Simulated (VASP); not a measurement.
# Au (an interface model) in VASP: notebook, part 2 of 2

VASP 6.6.1. The steps go on from the part before.

## (4) Single point, PBE

This run uses another cell than the first one, of 19.25 Å³/atom.

File INCAR:

```
PREC     = Accurate       # precision mode
ENCUT    = 520            # plane-wave cutoff, eV
EDIFF    = 1E-6           # SCF threshold, eV
ISMEAR   = 0              # smearing method
SIGMA    = 0.1            # smearing width, eV
LREAL    = Auto         
LASPH    = T              # aspherical terms in the spheres
NELM     = 100            # most SCF steps
ALGO     = Normal         # electronic algorithm
ISIF     = 2              # what is computed and relaxed
LWAVE    = F              # write WAVECAR
LCHARG   = T              # write CHGCAR
GGA      = PE             # functional
LELF     = T              # ELF
LVHAR    = T            
NBANDS   = 126            # bands
LUSENCCL = F
```

File KPOINTS:

```
Automatic mesh
0
Gamma
  8 6 3
```

File POSCAR:

```
Au
1.0
    4.1581133027      0.0000000000      0.0000000000
    0.0000000000      6.5745544028      0.0000000000
    0.0000000000      0.0000000000     14.0803743084
Au
20
Direct
    0.0000000000      0.6291267893      0.0662428129
    0.0000000000      0.4054534303      0.3678475256
    0.5000000000      0.2958637233      0.0562586146
    0.5000000000      0.8945465697      0.1209993191
    0.5000000000      0.1093384797      0.3110573675
    0.5000000000      0.6708732107      0.4226040317
    0.5000000000      0.5098227688      0.2273324644
    0.0000000000      0.1906615203      0.1777894771
    0.0000000000      0.7901772312      0.2615143803
    0.0000000000      1.0041362767      0.4325882300
    0.5000000000      0.6291267893      0.9226040317
    0.5000000000      0.4054534303      0.6209993191
    0.0000000000      0.2958637233      0.9325882300
    0.0000000000      0.8945465697      0.8678475256
    0.0000000000      0.1093384797      0.6777894771
    0.0000000000      0.6708732107      0.5662428129
    0.0000000000      0.5098227688      0.7615143803
    0.5000000000      0.1906615203      0.8110573675
    0.5000000000      0.7901772312      0.7273324644
    0.5000000000      1.0041362767      0.5562586146
```

Potentials or basis: VASP PAW PBE potentials, release 64 (Au).

Command:

```
cat potpaw_PBE.64/Au/POTCAR > POTCAR
mpirun -np 1 vasp_std > vasp.out
```

OUTCAR:

```text
PREC = Accurate
   ENCUT = 520
   EDIFF = 1E-6
   ISMEAR = 0
   LREAL = Auto
   LASPH = T
   NELM = 100
   ISIF = 2
   GGA = PE

 ion  position               nearest neighbor table
   1  0.000  0.629  0.066-   4 2.82   4 2.82  13 2.89  11 2.90  11 2.90   9 2.95   3 3.02   3 3.02
                             7 3.18   7 3.18   8 3.28  14 3.29
   2  0.000  0.405  0.368-  10 2.79   6 2.82   6 2.82   9 2.94   7 2.95   7 2.95   5 2.96   5 2.96
                             8 3.03  16 3.29
   3  0.500  0.296  0.056-  13 2.71  13 2.71   8 2.78   8 2.78   7 2.79   4 2.79  11 2.89   1 3.02
                             1 3.02  18 3.52
   4  0.500  0.895  0.121-   3 2.79   1 2.82   1 2.82   7 2.94   9 2.95   9 2.95   8 2.96   8 2.96
                             5 3.03  11 3.29
   5  0.500  0.109  0.311-  10 2.78  10 2.78   8 2.85   8 2.85   7 2.88   2 2.96   2 2.96   4 3.03
                             9 3.04   9 3.04   6 3.28  20 3.52
   6  0.500  0.671  0.423-   2 2.82   2 2.82  20 2.89  16 2.90  16 2.90   7 2.95  10 3.02  10 3.02
                             9 3.18   9 3.18   5 3.28  12 3.29
   7  0.500  0.510  0.227-   3 2.79   9 2.82   9 2.82   5 2.88   4 2.94   6 2.95   2 2.95   2 2.95
                             8 3.04   8 3.04   1 3.18   1 3.18
   8  0.000  0.191  0.178-   3 2.78   3 2.78   5 2.85   5 2.85   9 2.88   4 2.96   4 2.96   2 3.03
                             7 3.04   7 3.04   1 3.28  13 3.52
   9  0.000  0.790  0.262-  10 2.79   7 2.82   7 2.82   8 2.88   2 2.94   1 2.95   4 2.95   4 2.95
[... 9 lines left out ...]
  14  0.000  0.895  0.868-  13 2.79  11 2.82  11 2.82  17 2.94  19 2.95  19 2.95  18 2.96  18 2.96
                            15 3.03   1 3.29
  15  0.000  0.109  0.678-  20 2.78  20 2.78  18 2.85  18 2.85  17 2.88  12 2.96  12 2.96  14 3.03
                            19 3.04  19 3.04  16 3.28  10 3.52
  16  0.000  0.671  0.566-  12 2.82  12 2.82  10 2.89   6 2.90   6 2.90  17 2.95  20 3.02  20 3.02
                            19 3.18  19 3.18  15 3.28   2 3.29
  17  0.000  0.510  0.762-  13 2.79  19 2.82  19 2.82  15 2.88  14 2.94  16 2.95  12 2.95  12 2.95
                            18 3.04  18 3.04  11 3.18  11 3.18
  18  0.500  0.191  0.811-  13 2.78  13 2.78  15 2.85  15 2.85  19 2.88  14 2.96  14 2.96  12 3.03
                            17 3.04  17 3.04  11 3.28   3 3.52
  19  0.500  0.790  0.727-  20 2.79  17 2.82  17 2.82  18 2.88  12 2.94  11 2.95  14 2.95  14 2.95
                            15 3.04  15 3.04  16 3.18  16 3.18
  20  0.500  0.004  0.556-  10 2.71  10 2.71  15 2.78  15 2.78  19 2.79  12 2.79   6 2.89  16 3.02
[... 212 lines left out ...]
 maximum number of plane-waves:     10408
 NGX is ok and might be reduce to    32
   NGX = 15   NGY = 25   NGZ = 53

 number of electron     219.9999990 magnetization

 Free energy of the ion-electron system (eV)
  ---------------------------------------------------
  ext. energy  EPLUGINS =         0.00000000
  ---------------------------------------------------
  free energy    TOTEN  =       -62.61540361 eV

  energy without entropy =      -62.58575693  energy(sigma->0) =      -62.60058027

 E-fermi :   7.5629     XC(G=0): -11.9105

 val. band max:        7.5544889604   @ k =   0.3750   0.1667   0.3333
 cond. band min:       7.5742830692   @ k =   0.5000   0.5000   0.3333
 fundamental gap:      0.0197941088
 Fermi energy:         7.5628853571

 k-point     1 :       0.0000    0.0000    0.0000
  band No.  band energies     occupation
      1      -1.2851      2.00000
      2      -0.5832      2.00000
      3      -0.1835      2.00000
      4       1.0820      2.00000
      5       1.0959      2.00000
      6       1.3826      2.00000
[... 2989 lines left out ...]
    121      10.1897      0.00000
    122      10.3244      0.00000

 [... further k-points ...]

 [bands above 122 left out]

------------------------ aborting loop because EDIFF is reached ----------------------------------------

  FORCE on cell =-STRESS in cart. coord.  units (eV):
  Direction    XX          YY          ZZ          XY          YZ          ZX
  --------------------------------------------------------------------------------------
  -------------------------------------------------------------------------------------
  Total        0.1429923     -3.1003798     -0.5515430      0.0000000     -0.0000000      0.0000000
  in kB        0.5951774    -12.9047214     -2.2956893      0.0000000     -0.0000000      0.0000000
  external PRESSURE =      -4.8684111 kB  Pullay stress =       0.0000000 kB

 VOLUME and BASIS-vectors are now :
 -----------------------------------------------------------------------------
  energy-cutoff  :      520.00
  volume of cell :      384.93
      direct lattice vectors                 reciprocal lattice vectors
     4.158113303  0.000000000  0.000000000     0.240493687  0.000000000  0.000000000
     0.000000000  6.574554403  0.000000000     0.000000000  0.152101563  0.000000000
     0.000000000  0.000000000 14.080374308     0.000000000  0.000000000  0.071020839

 POSITION                                       TOTAL-FORCE (eV/Angst)
 -----------------------------------------------------------------------------------
      0.00000      4.13623      0.93272         0.000000     -0.001993      0.000787
      0.00000      2.66568      5.17943         0.000000      0.002943      0.000595
      2.07906      1.94517      0.79214         0.000000      0.005294      0.002123
      2.07906      5.88125      1.70372        -0.000000     -0.002943     -0.000595
      2.07906      0.71885      4.37980         0.000000     -0.000726      0.001145
      2.07906      4.41069      5.95042         0.000000      0.001993     -0.000787
[... 12 lines left out ...]
      2.07906      5.19506     10.24111        -0.000000     -0.000754      0.003374
      2.07906      0.02719      7.83233        -0.000000     -0.005294      0.002123
 -----------------------------------------------------------------------------------
    total drift:                                0.000000     -0.000000     -0.000164

  FREE ENERGIE OF THE ION-ELECTRON SYSTEM (eV)
  ---------------------------------------------------
  free  energy   TOTEN  =       -62.6154036121 eV

  energy  without entropy=      -62.5857569336  energy(sigma->0) =      -62.60058027
```

Wall time 15 min (1 × NVIDIA H100 80GB with 1 thread of AMD EPYC 7R13 (Zen 3), shared host); peak memory 2.2 GiB.

Results:

| Quantity | Value |
| --- | --- |
| Free energy | -62.6154 eV |
| Pressure | -0.5 GPa |
| Largest force | 0.006 eV/Å |
| Band gap on the k mesh | zero (bands 110 and 111 overlap by 1.45 eV) |

Forces on the atoms (eV/Å):
```
Au   0.000 -0.002  0.001
Au   0.000  0.003  0.001
Au   0.000  0.005  0.002
Au   0.000 -0.003 -0.001
Au   0.000 -0.001  0.001
Au   0.000  0.002 -0.001
Au   0.000  0.001  0.003
Au   0.000  0.001 -0.001
Au   0.000 -0.001 -0.003
Au   0.000 -0.005 -0.002
Au   0.000 -0.002 -0.001
Au   0.000  0.003 -0.001
Au   0.000  0.005 -0.002
Au   0.000 -0.003  0.001
Au   0.000 -0.001 -0.001
Au   0.000  0.002  0.001
Au   0.000  0.001 -0.003
Au   0.000  0.001  0.001
Au   0.000 -0.001  0.003
Au   0.000 -0.005  0.002
```

Stress tensor (GPa, compression positive):
```
 0.06  0.00  0.00
 0.00 -1.29  0.00
 0.00  0.00 -0.23
```

Levels at points of the mesh, in eV from the Fermi level:
| k point | band 107 | band 108 | band 109 | band 110 | band 111 | band 112 | band 113 | band 114 |
| --- | --- | --- | --- | --- | --- | --- | --- | --- |
| (0.00, 0.00, 0.00) | -1.19 | -1.01 | -0.49 | -0.47 | -0.42 | 1.14 | 1.21 | 1.72 |
| (0.50, 0.00, 0.00) | -0.37 | -0.37 | -0.04 | -0.04 | 0.49 | 0.49 | 0.67 | 0.67 |
| (0.00, 0.50, 0.00) | -1.04 | -1.03 | -1.01 | -0.91 | 1.70 | 1.76 | 2.01 | 2.57 |
| (0.50, 0.50, 0.00) | -1.12 | -1.12 | -0.93 | -0.93 | -0.83 | -0.83 | 0.24 | 0.24 |

Caveat: spin-orbit coupling is left out, which moves the levels of the heavy elements.
